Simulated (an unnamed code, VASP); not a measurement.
## AlP: VASP beside the unnamed code

Wanted: the spread between two codes on one cell, functional and k mesh. The cell is taken from a series of runs on this material, whose earlier steps may have relaxed, scaled, displaced or heated it; both programs get it as it stands.

Main program and level: unnamed code; plane waves, with VASP 6.6.1 beside it; PBE.

## (1) The starting structure

Symmetry: I-4m2, No. 119, tetragonal system. Conventional cell: a = 3.882 Å, b = 3.882 Å, c = 5.562 Å, α = 90.00°, β = 90.00°, γ = 90.00°. Al has 4 P at 2.39 Å nearest. Nearest to P lie 4 Al at 2.39 Å. Farther neighbours are not listed.

As a file:

```xyz
2
Lattice="0.0000 2.7448 2.7811 2.7448 0.0000 2.7811 2.7448 2.7448 0.0000" Properties=species:S:1:pos:R:3 pbc="T T T"
Al    0.0000    0.0000    0.0000
P     4.1171    4.1171    4.1717
```

## (2) VASP: zone-centre phonons, PBE, pair 1

Second derivatives magnify differences that forces hide, and they need a tight electronic threshold.

Lines of VASP's logs that name or quote its potential files are left out.

Contents of INCAR:

```
SYSTEM = AlP
PREC = Accurate
ENCUT = 500
EDIFF = 1E-08
NELM = 120
ISMEAR = 0
SIGMA = 0.01
LREAL = .FALSE.
ALGO = Normal
GGA = PE
NBANDS = 10
LORBIT = 11
LWAVE = .FALSE.
LCHARG = .FALSE.
ISIF = 2
IBRION = 8
LEPSILON = .TRUE.
LASPH = .TRUE.
GGA_COMPAT = .FALSE.
EFERMI = MIDGAP
KPAR = 2
```

Contents of POSCAR:

```
AlP
1.0
    0.0000000000      2.7447603870      2.7811143228
    2.7447603870      0.0000000000      2.7811143228
    2.7447603870      2.7447603870      0.0000000000
Al P
1 1
Direct
    0.0000000000      0.0000000000      0.0000000000
    0.7500000000      0.7500000000      0.7500000000
```

Contents of KPOINTS:

```
Automatic mesh
0
Gamma
12 12 12
0 0 0
```

The projector-augmented-wave data sets are Al and P (PBE family, release 64).

Launch:

```console
> mpirun -np 2 vasp_std
```

Numbers of over 12 decimals in the logs are rounded to 6 here.

Log:

```text
[banner, memory and clock lines left out]
running    2 mpi-ranks, on    1 nodes
 distrk:  each k-point on    1 cores,    2 groups
 distr:  one band on    1 cores,    1 groups

 POSCAR found type information on POSCAR AlP
 POSCAR found :  2 types and       2 ions
 LDA part: xc-table for (Slater+PW92), standard interpolation
 POSCAR, INCAR and KPOINTS ok, starting setup
 FFT: planning ... GRIDC
 FFT: planning ... GRID_SOFT
 FFT: planning ... GRID
 WAVECAR not read
 entering main loop
       N       E                     dE             d eps       ncg     rms          rms(c)
DAV:   1     0.115347217357E+02    0.11535E+02   -0.30310E+03  3276   0.588E+02
DAV:   2    -0.988778757637E+01   -0.21423E+02   -0.20271E+02  4350   0.905E+01
DAV:   3    -0.107099054215E+02   -0.82212E+00   -0.82086E+00  4062   0.182E+01
DAV:   4    -0.107166398493E+02   -0.67344E-02   -0.67337E-02  4092   0.196E+00
DAV:   5    -0.107167381787E+02   -0.98329E-04   -0.98329E-04  4068   0.216E-01    0.439E+00
DAV:   6    -0.104154794574E+02    0.30126E+00   -0.65798E-01  3600   0.320E+00    0.278E+00
DAV:   7    -0.103759720248E+02    0.39507E-01   -0.21466E-01  3918   0.201E+00    0.141E+00
DAV:   8    -0.103764099055E+02   -0.43788E-03   -0.15305E-02  3580   0.646E-01    0.238E-01
DAV:   9    -0.103763407163E+02    0.69189E-04   -0.71606E-04  3662   0.158E-01    0.101E-01
DAV:  10    -0.103765158644E+02   -0.17515E-03   -0.28329E-04  3606   0.955E-02    0.163E-02
DAV:  11    -0.103765170693E+02   -0.12049E-05   -0.30807E-05  4348   0.249E-02    0.858E-03
DAV:  12    -0.103765178160E+02   -0.74671E-06   -0.14234E-06  3628   0.798E-03    0.479E-03
DAV:  13    -0.103765181941E+02   -0.37814E-06   -0.73351E-07  3652   0.421E-03    0.192E-03
DAV:  14    -0.103765181556E+02    0.38512E-07   -0.22786E-08  3852   0.886E-04    0.131E-03
DAV:  15    -0.103765181328E+02    0.22870E-07   -0.41975E-09  1936   0.341E-04    0.397E-04
DAV:  16    -0.103765181264E+02    0.63221E-08   -0.97148E-10  1724   0.171E-04
   1 F= -.10376518E+02 E0= -.10376518E+02  d E =0.000000E+00
 Linear response reoptimize wavefunctions to high precision
DAV:   1    -0.103765181266E+02   -0.12926E-09   -0.11235E-10  2084   0.686E-05
DAV:   2    -0.103765181266E+02   -0.85834E-11   -0.14292E-11  1690   0.280E-05
 Linear response G [H, r] |phi>, progress :
  Direction:   1
       N       E                     dE             d eps       ncg     rms
RMM:   1    -0.406431905868E+02   -0.40643E+02    0.30372E-01  8465   0.439E+01
RMM:   2    -0.305661224284E+02    0.10077E+02   -0.41426E+00  5398   0.122E+01
RMM:   3    -0.305515313235E+02    0.14591E-01   -0.12698E-01  5452   0.216E+00
RMM:   4    -0.305504212428E+02    0.11101E-02   -0.33317E-03  5705   0.356E-01
RMM:   5    -0.305503840558E+02    0.37187E-04   -0.26851E-04  5694   0.670E-02
RMM:   6    -0.305503718040E+02    0.12252E-04   -0.31303E-05  5877   0.149E-02
RMM:   7    -0.305503699403E+02    0.18637E-05   -0.10787E-05  5836   0.343E-03
RMM:   8    -0.305503695622E+02    0.37810E-06   -0.40451E-06  6174   0.913E-04
RMM:   9    -0.305503695266E+02    0.35547E-07    0.28957E-06  5543   0.271E-04
RMM:  10    -0.305503695056E+02    0.21040E-07   -0.50004E-07  4167   0.113E-04
RMM:  11    -0.305503695112E+02   -0.55857E-08   -0.10198E-06  3192   0.762E-05
RMM:  12    -0.305503695108E+02    0.39006E-09    0.97609E-07  2521   0.713E-05
RMM:  13    -0.305503695111E+02   -0.31138E-09   -0.51329E-07  2054   0.712E-05
RMM:  14    -0.305503695109E+02    0.20414E-09   -0.29410E-07  1815   0.711E-05
 Linear response G [H, r] |phi>, progress :
  Direction:   2
       N       E                     dE             d eps       ncg     rms
RMM:   1    -0.336758824719E+02   -0.33676E+02    0.41486E+01  8289   0.422E+01
RMM:   2    -0.269943966916E+02    0.66815E+01   -0.33899E+00  5350   0.111E+01
RMM:   3    -0.269840341412E+02    0.10363E-01   -0.10842E-01  5432   0.197E+00
RMM:   4    -0.269831681859E+02    0.86596E-03   -0.28269E-03  5678   0.332E-01
RMM:   5    -0.269831540867E+02    0.14099E-04   -0.20501E-04  5695   0.637E-02
RMM:   6    -0.269831467671E+02    0.73196E-05   -0.21474E-05  5905   0.144E-02
RMM:   7    -0.269831456421E+02    0.11250E-05   -0.35077E-06  5870   0.334E-03
RMM:   8    -0.269831454113E+02    0.23080E-06   -0.11635E-06  6134   0.900E-04
RMM:   9    -0.269831453565E+02    0.54779E-07   -0.36556E-08  5511   0.277E-04
RMM:  10    -0.269831452907E+02    0.65856E-07    0.13456E-06  4144   0.122E-04
RMM:  11    -0.269831452890E+02    0.17063E-08   -0.25706E-07  3206   0.875E-05
RMM:  12    -0.269831452890E+02    0.66294E-11    0.13093E-06  2507   0.821E-05
RMM:  13    -0.269831452888E+02    0.15786E-09   -0.10766E-06  2009   0.821E-05
RMM:  14    -0.269831452888E+02    0.12651E-10    0.70019E-08  1662   0.821E-05
 Linear response G [H, r] |phi>, progress :
  Direction:   3
       N       E                     dE             d eps       ncg     rms
RMM:   1    -0.369933276100E+02   -0.36993E+02    0.21031E+01  8261   0.429E+01
[...]
Linear response to external field, progress :
  Direction:   1
       N       E                     dE             d eps       ncg     rms          rms(c)
RMM:   1    -0.869169186488E+00   -0.86917E+00   -0.35101E+00 22087   0.333E+00
RMM:   2    -0.899173053703E+00   -0.30004E-01   -0.13251E-02 15637   0.678E-01    0.145E+00
[...]
RMM:   5    -0.917545483713E+00   -0.26248E-01   -0.14304E-03  9065   0.244E-01    0.595E-02
RMM:   6    -0.917732913002E+00   -0.18743E-03   -0.48673E-05  9576   0.372E-02    0.392E-02
RMM:   7    -0.919034043532E+00   -0.13011E-02   -0.30742E-05  9048   0.336E-02    0.574E-03
RMM:   8    -0.919068027357E+00   -0.33984E-04   -0.11041E-06  9852   0.437E-03    0.856E-04
RMM:   9    -0.919120310272E+00   -0.52283E-04   -0.17091E-07  9293   0.262E-03    0.118E-03
RMM:  10    -0.919116308233E+00    0.40020E-05    0.72791E-08 10016   0.527E-04    0.354E-04
RMM:  11    -0.919113784705E+00    0.25235E-05   -0.49208E-09  9343   0.217E-04    0.566E-05
RMM:  12    -0.919115639345E+00   -0.18546E-05   -0.81506E-08  7382   0.563E-05    0.606E-06
 change of polarisation eV/A/(eV/A) component  3 :     0.572     0.136     1.670
 dielectric tensor                  component  3 :     2.470     0.587     8.212
 Linear response DOF=           4
 Linear response progress:
  Degree of freedom:   1/  4
       N       E                     dE             d eps       ncg     rms          rms(c)
RMM:   1    -0.715448716721E-02   -0.71545E-02   -0.12888E-03 23712   0.572E-01
RMM:   2    -0.587926782451E-02    0.12752E-02   -0.51957E-04 14755   0.142E-01    0.629E-02
RMM:   3    -0.580271535235E-02    0.76552E-04   -0.32334E-05 15559   0.341E-02    0.383E-02
RMM:   4    -0.576329431138E-02    0.39421E-04   -0.26801E-05 14752   0.334E-02    0.550E-03
RMM:   5    -0.574552782294E-02    0.17766E-04   -0.16263E-06 15831   0.815E-03    0.107E-03
RMM:   6    -0.574079434110E-02    0.47335E-05   -0.10361E-07 16071   0.178E-03    0.582E-04
RMM:   7    -0.573864904601E-02    0.21453E-05   -0.29357E-08 15795   0.776E-04    0.131E-04
RMM:   8    -0.573839739705E-02    0.25165E-06   -0.23447E-09 16222   0.227E-04    0.400E-05
RMM:   9    -0.573844731624E-02   -0.49919E-07   -0.42690E-10 16378   0.691E-05    0.102E-05
RMM:  10    -0.573842875123E-02    0.18565E-07    0.20049E-09 16676   0.186E-05    0.437E-06
RMM:  11    -0.573842734991E-02    0.14013E-08   -0.49370E-09 16865   0.553E-06    0.768E-07
 first order change of Fermi-energy  -0.68638E-05
 force on displaced ion       1 direction 1 :  -9.511  -0.000   0.000
 Born effective charge ion    1 direction 1 :   2.231   0.000   0.000
 Linear response progress:
  Degree of freedom:   2/  4
       N       E                     dE             d eps       ncg     rms          rms(c)
RMM:   1    -0.713399413648E-02   -0.71340E-02   -0.28016E-04 13629   0.576E-01
RMM:   2    -0.593615752323E-02    0.11978E-02   -0.49320E-04  8706   0.141E-01    0.640E-02
RMM:   3    -0.586390414057E-02    0.72253E-04   -0.28275E-05  9160   0.346E-02    0.388E-02
RMM:   4    -0.583191957888E-02    0.31985E-04   -0.25244E-05  8646   0.330E-02    0.613E-03
RMM:   5    -0.581497619457E-02    0.16943E-04   -0.16442E-06  9234   0.859E-03    0.107E-03
RMM:   6    -0.581043533625E-02    0.45409E-05   -0.77946E-08  9433   0.179E-03    0.589E-04
RMM:   7    -0.580819405836E-02    0.22413E-05   -0.17144E-08  9258   0.786E-04    0.130E-04
RMM:   8    -0.580797445547E-02    0.21960E-06   -0.94124E-10  9520   0.218E-04    0.429E-05
RMM:   9    -0.580800566125E-02   -0.31206E-07   -0.23821E-10  9496   0.735E-05    0.102E-05
RMM:  10    -0.580798506916E-02    0.20592E-07    0.11198E-10  9810   0.178E-05    0.467E-06
RMM:  11    -0.580798275014E-02    0.23190E-08    0.25875E-10  9686   0.556E-06    0.760E-07
 first order change of Fermi-energy   0.13571E+01
 force on displaced ion       1 direction 3 :   0.000   0.000  -9.580
 Born effective charge ion    1 direction 3 :   0.000   0.000   2.281
 Linear response progress:
  Degree of freedom:   3/  4
       N       E                     dE             d eps       ncg     rms          rms(c)
RMM:   1    -0.497701248121E-01   -0.49770E-01    0.43873E-02 22572   0.146E+00
RMM:   2    -0.486604604305E-01    0.11097E-02   -0.10582E-03 14734   0.216E-01    0.110E-01
RMM:   3    -0.489711393517E-01   -0.31068E-03   -0.12675E-04 15291   0.570E-02    0.597E-02
RMM:   4    -0.494883517345E-01   -0.51721E-03   -0.88891E-05 15276   0.448E-02    0.142E-02
RMM:   5    -0.495031831941E-01   -0.14831E-04   -0.50341E-06 15865   0.141E-02    0.621E-03
RMM:   6    -0.495024802528E-01    0.70294E-06   -0.44453E-08 16414   0.181E-03    0.523E-03
RMM:   7    -0.495030506425E-01   -0.57039E-06   -0.82942E-08 15627   0.156E-03    0.349E-04
RMM:   8    -0.495023640147E-01    0.68663E-06    0.13933E-08 16573   0.195E-04    0.179E-04
RMM:   9    -0.495021355198E-01    0.22849E-06    0.18130E-08 15970   0.115E-04    0.550E-05
RMM:  10    -0.495022604214E-01   -0.12490E-06    0.15285E-08 17172   0.190E-05    0.117E-05
RMM:  11    -0.495022810058E-01   -0.20584E-07    0.78973E-09 16427   0.935E-06    0.153E-06
RMM:  12    -0.495022801206E-01    0.88522E-09    0.28297E-08 15910   0.385E-06    0.107E-06
 first order change of Fermi-energy   0.51954E-04
 force on displaced ion       2 direction 1 :  -9.515   0.000  -0.000
 Born effective charge ion    2 direction 1 :  -2.232   0.000   0.000
 Linear response progress:
  Degree of freedom:   4/  4
       N       E                     dE             d eps       ncg     rms          rms(c)
RMM:   1    -0.498030492332E-01   -0.49803E-01    0.45561E-02 13072   0.147E+00
RMM:   2    -0.487779680473E-01    0.10251E-02   -0.10580E-03  8679   0.216E-01    0.112E-01
RMM:   3    -0.490934605093E-01   -0.31549E-03   -0.13364E-04  8940   0.584E-02    0.604E-02
RMM:   4    -0.496187170820E-01   -0.52526E-03   -0.94121E-05  8954   0.458E-02    0.144E-02
RMM:   5    -0.496343563921E-01   -0.15639E-04   -0.52561E-06  9277   0.144E-02    0.632E-03
RMM:   6    -0.496338434628E-01    0.51293E-06   -0.59358E-08  9578   0.185E-03    0.532E-03
RMM:   7    -0.496346960217E-01   -0.85256E-06   -0.84794E-08  9152   0.159E-03    0.380E-04
RMM:   8    -0.496340804014E-01    0.61562E-06   -0.14277E-09  9661   0.200E-04    0.175E-04
RMM:   9    -0.496338263100E-01    0.25409E-06    0.13938E-10  9322   0.118E-04    0.580E-05
RMM:  10    -0.496339581101E-01   -0.13180E-06   -0.19698E-09 10006   0.191E-05    0.995E-06
RMM:  11    -0.496339776680E-01   -0.19558E-07   -0.28847E-10  9647   0.887E-06    0.167E-06
RMM:  12    -0.496339766599E-01    0.10081E-08    0.10395E-08  9236   0.326E-06    0.155E-06
 first order change of Fermi-energy  -0.13563E+01
 force on displaced ion       2 direction 3 :  -0.000  -0.000  -9.578
 Born effective charge ion    2 direction 3 :   0.000   0.000  -2.283
 Born effective charges drift removed
 Linear response finished
```

From OUTCAR (step 2):

```text
ion  position               nearest neighbor table
   1  0.000  0.000  0.000-   2 2.39   2 2.39   2 2.39   2 2.39
   2  0.750  0.750  0.750-   1 2.39   1 2.39   1 2.39   1 2.39

  LATTYP: Found a body centered tetragonal cell.
 ALAT       =     3.8816773648
 C/A-ratio  =     1.4329446069

 Subroutine GETGRP returns: Found  8 space group operations
 (whereof  8 operations were pure point group operations)

The static configuration has the point symmetry D_2d.

 Found    163 irreducible k-points:

   k-points           NKPTS =    163   k-points in BZ     NKDIM =    163   number of bands    NBANDS=     10

   dimension x,y,z NGX =    28 NGY =   28 NGZ =   28
   dimension x,y,z NGXF=    56 NGYF=   56 NGZF=   56

   ENCUT  =  500.0 eV  36.75 Ry    6.06 a.u.   7.12  7.12  7.08*2*pi/ulx,y,z

   NELECT =       8.0000    total number of electrons

 k-points in reciprocal lattice and weights: Automatic mesh
   0.00000000  0.00000000  0.00000000       0.001
   0.08333333  0.00000000  0.00000000       0.005
   0.16666667 -0.00000000  0.00000000       0.005
   0.25000000  0.00000000  0.00000000       0.005
   0.33333333  0.00000000  0.00000000       0.005
   0.41666667 -0.00000000  0.00000000       0.005
   0.50000000  0.00000000  0.00000000       0.002
   0.08333333  0.08333333  0.00000000       0.001
   0.16666667  0.08333333  0.00000000       0.005
[...]
-0.33333333  0.16666667  0.50000000       0.002
  -0.25000000  0.25000000  0.50000000       0.001

 average (electrostatic) potential at core
       1 -75.3745       2 -82.8559

  Total       -0.0195936     -0.0195936     -0.2480372      0.0000000      0.0000000      0.0000000
  in kB       -0.7491472     -0.7491472     -9.4835226      0.0000000      0.0000000      0.0000000
  external PRESSURE =      -3.6606056 kB  Pullay stress =       0.0000000 kB

  energy-cutoff  :      500.00
  volume of cell :       41.90
      direct lattice vectors                 reciprocal lattice vectors
     0.000000000  2.744760387  2.781114323    -0.182165264  0.182165264  0.179784051
     2.744760387  0.000000000  2.781114323     0.182165264 -0.182165264  0.179784051
     2.744760387  2.744760387  0.000000000     0.182165264  0.182165264 -0.179784051

 POSITION                                       TOTAL-FORCE (eV/Angst)
 -----------------------------------------------------------------------------------
      0.00000      0.00000      0.00000        -0.000000     -0.000000     -0.000000
      4.11714      4.11714      4.17167         0.000000      0.000000      0.000000
 -----------------------------------------------------------------------------------
    total drift:                                0.000000      0.000000      0.000000

 MACROSCOPIC STATIC DIELECTRIC TENSOR (including local field effects in DFT)
 ------------------------------------------------------
           8.140968     0.000000     0.000000
          -0.000000     8.140968     0.000000
           0.000000     0.000000     8.212177
 ------------------------------------------------------

 PIEZOELECTRIC TENSOR (including local field effects)  for field in x, y, z        (C/m^2)
          XX          YY          ZZ          XY          YZ          ZX
  --------------------------------------------------------------------------------
  x     0.00000     0.00000     0.00000     0.00000     0.68734     0.00000
  y     0.00000     0.00000     0.00000     0.00000     0.00000     0.68734
  z     0.00000     0.00000     0.00000     0.67999     0.00000     0.00000

 BORN EFFECTIVE CHARGES (including local field effects) (in |e|, cummulative output)
 ---------------------------------------------------------------------------------
 ion    1
    1     2.23206     0.00000     0.00000
    2     0.00000     2.23206     0.00000
    3     0.00000     0.00000     2.28204
 ion    2
    1    -2.23206     0.00000     0.00000
    2     0.00000    -2.23206     0.00000
    3     0.00000     0.00000    -2.28204

 Eigenvectors and eigenvalues of the dynamical matrix
 ----------------------------------------------------

   1 f  =   12.741780 THz    80.058968 2PiTHz  425.020046 cm-1    52.695746 meV
             X         Y         Z           dx          dy          dz
      0.000000  0.000000  0.000000     0.000000    0.000000    0.731095
      4.117141  4.117141  4.171671     0.000000    0.000000   -0.682276

   2 f  =   12.697714 THz    79.782088 2PiTHz  423.550136 cm-1    52.513500 meV
             X         Y         Z           dx          dy          dz
      0.000000  0.000000  0.000000     0.730980    0.000000    0.000000
      4.117141  4.117141  4.171671    -0.682398    0.000000    0.000000

   3 f  =   12.697714 THz    79.782088 2PiTHz  423.550136 cm-1    52.513500 meV
             X         Y         Z           dx          dy          dz
      0.000000  0.000000  0.000000     0.000000    0.730980    0.000000
      4.117141  4.117141  4.171671     0.000000   -0.682398    0.000000

   4 f/i=    0.000648 THz     0.004072 2PiTHz    0.021618 cm-1     0.002680 meV
             X         Y         Z           dx          dy          dz
      0.000000  0.000000  0.000000     0.000000    0.000000   -0.682276
      4.117141  4.117141  4.171671     0.000000    0.000000   -0.731095

   5 f/i=    0.001487 THz     0.009342 2PiTHz    0.049597 cm-1     0.006149 meV
             X         Y         Z           dx          dy          dz
      0.000000  0.000000  0.000000     0.000000   -0.682398    0.000000
      4.117141  4.117141  4.171671     0.000000   -0.730980    0.000000

   6 f/i=    0.001487 THz     0.009342 2PiTHz    0.049597 cm-1     0.006149 meV
             X         Y         Z           dx          dy          dz
      0.000000  0.000000  0.000000    -0.682398    0.000000    0.000000
      4.117141  4.117141  4.171671    -0.730980    0.000000    0.000000

 MACROSCOPIC STATIC DIELECTRIC TENSOR IONIC CONTRIBUTION
 ------------------------------------------------------
           2.261507    -0.000000     0.000000
          -0.000000     2.261507     0.000000
           0.000000     0.000000     2.347656
 ------------------------------------------------------

 ELASTIC MODULI CONTR FROM IONIC RELAXATION (kBar)
 Direction    XX          YY          ZZ          XY          YZ          ZX
 --------------------------------------------------------------------------------
 XX           0.0000      0.0000      0.0000      0.0000      0.0000      0.0000
 YY           0.0000      0.0000      0.0000      0.0000      0.0000      0.0000
 ZZ           0.0000      0.0000      0.0000      0.0000      0.0000      0.0000
 XY           0.0000      0.0000      0.0000   -210.6119      0.0000      0.0000
 YZ           0.0000      0.0000      0.0000      0.0000   -217.3378     -0.0000
 ZX           0.0000      0.0000      0.0000      0.0000     -0.0000   -204.8390
 --------------------------------------------------------------------------------

 PIEZOELECTRIC TENSOR IONIC CONTR  for field in x, y, z        (C/m^2)
          XX          YY          ZZ          XY          YZ          ZX
  --------------------------------------------------------------------------------
  x     0.00000     0.00000     0.00000     0.00000    -0.65969     0.00000
  y     0.00000     0.00000     0.00000     0.00000    -0.00000    -0.64044
  z     0.00000     0.00000     0.00000    -0.66165     0.00000     0.00000
```

(Part 1 of 2 ends here.)

[Lines on the potential files, build, host, timing and source positions are cut from VASP's logs without a mark.]

[Logs are printed without paths, hosts, clocks, repeated set-up lines and the standing remarks that a program may print on its own settings, such as how far it seeks lower states.]

[Hosts, paths, dates, database ids (printed as entryN), source tags and the programs' standing remarks are cut or masked in the printed files.]

[VASP runs that did not converge can be left out without a line of their own.]
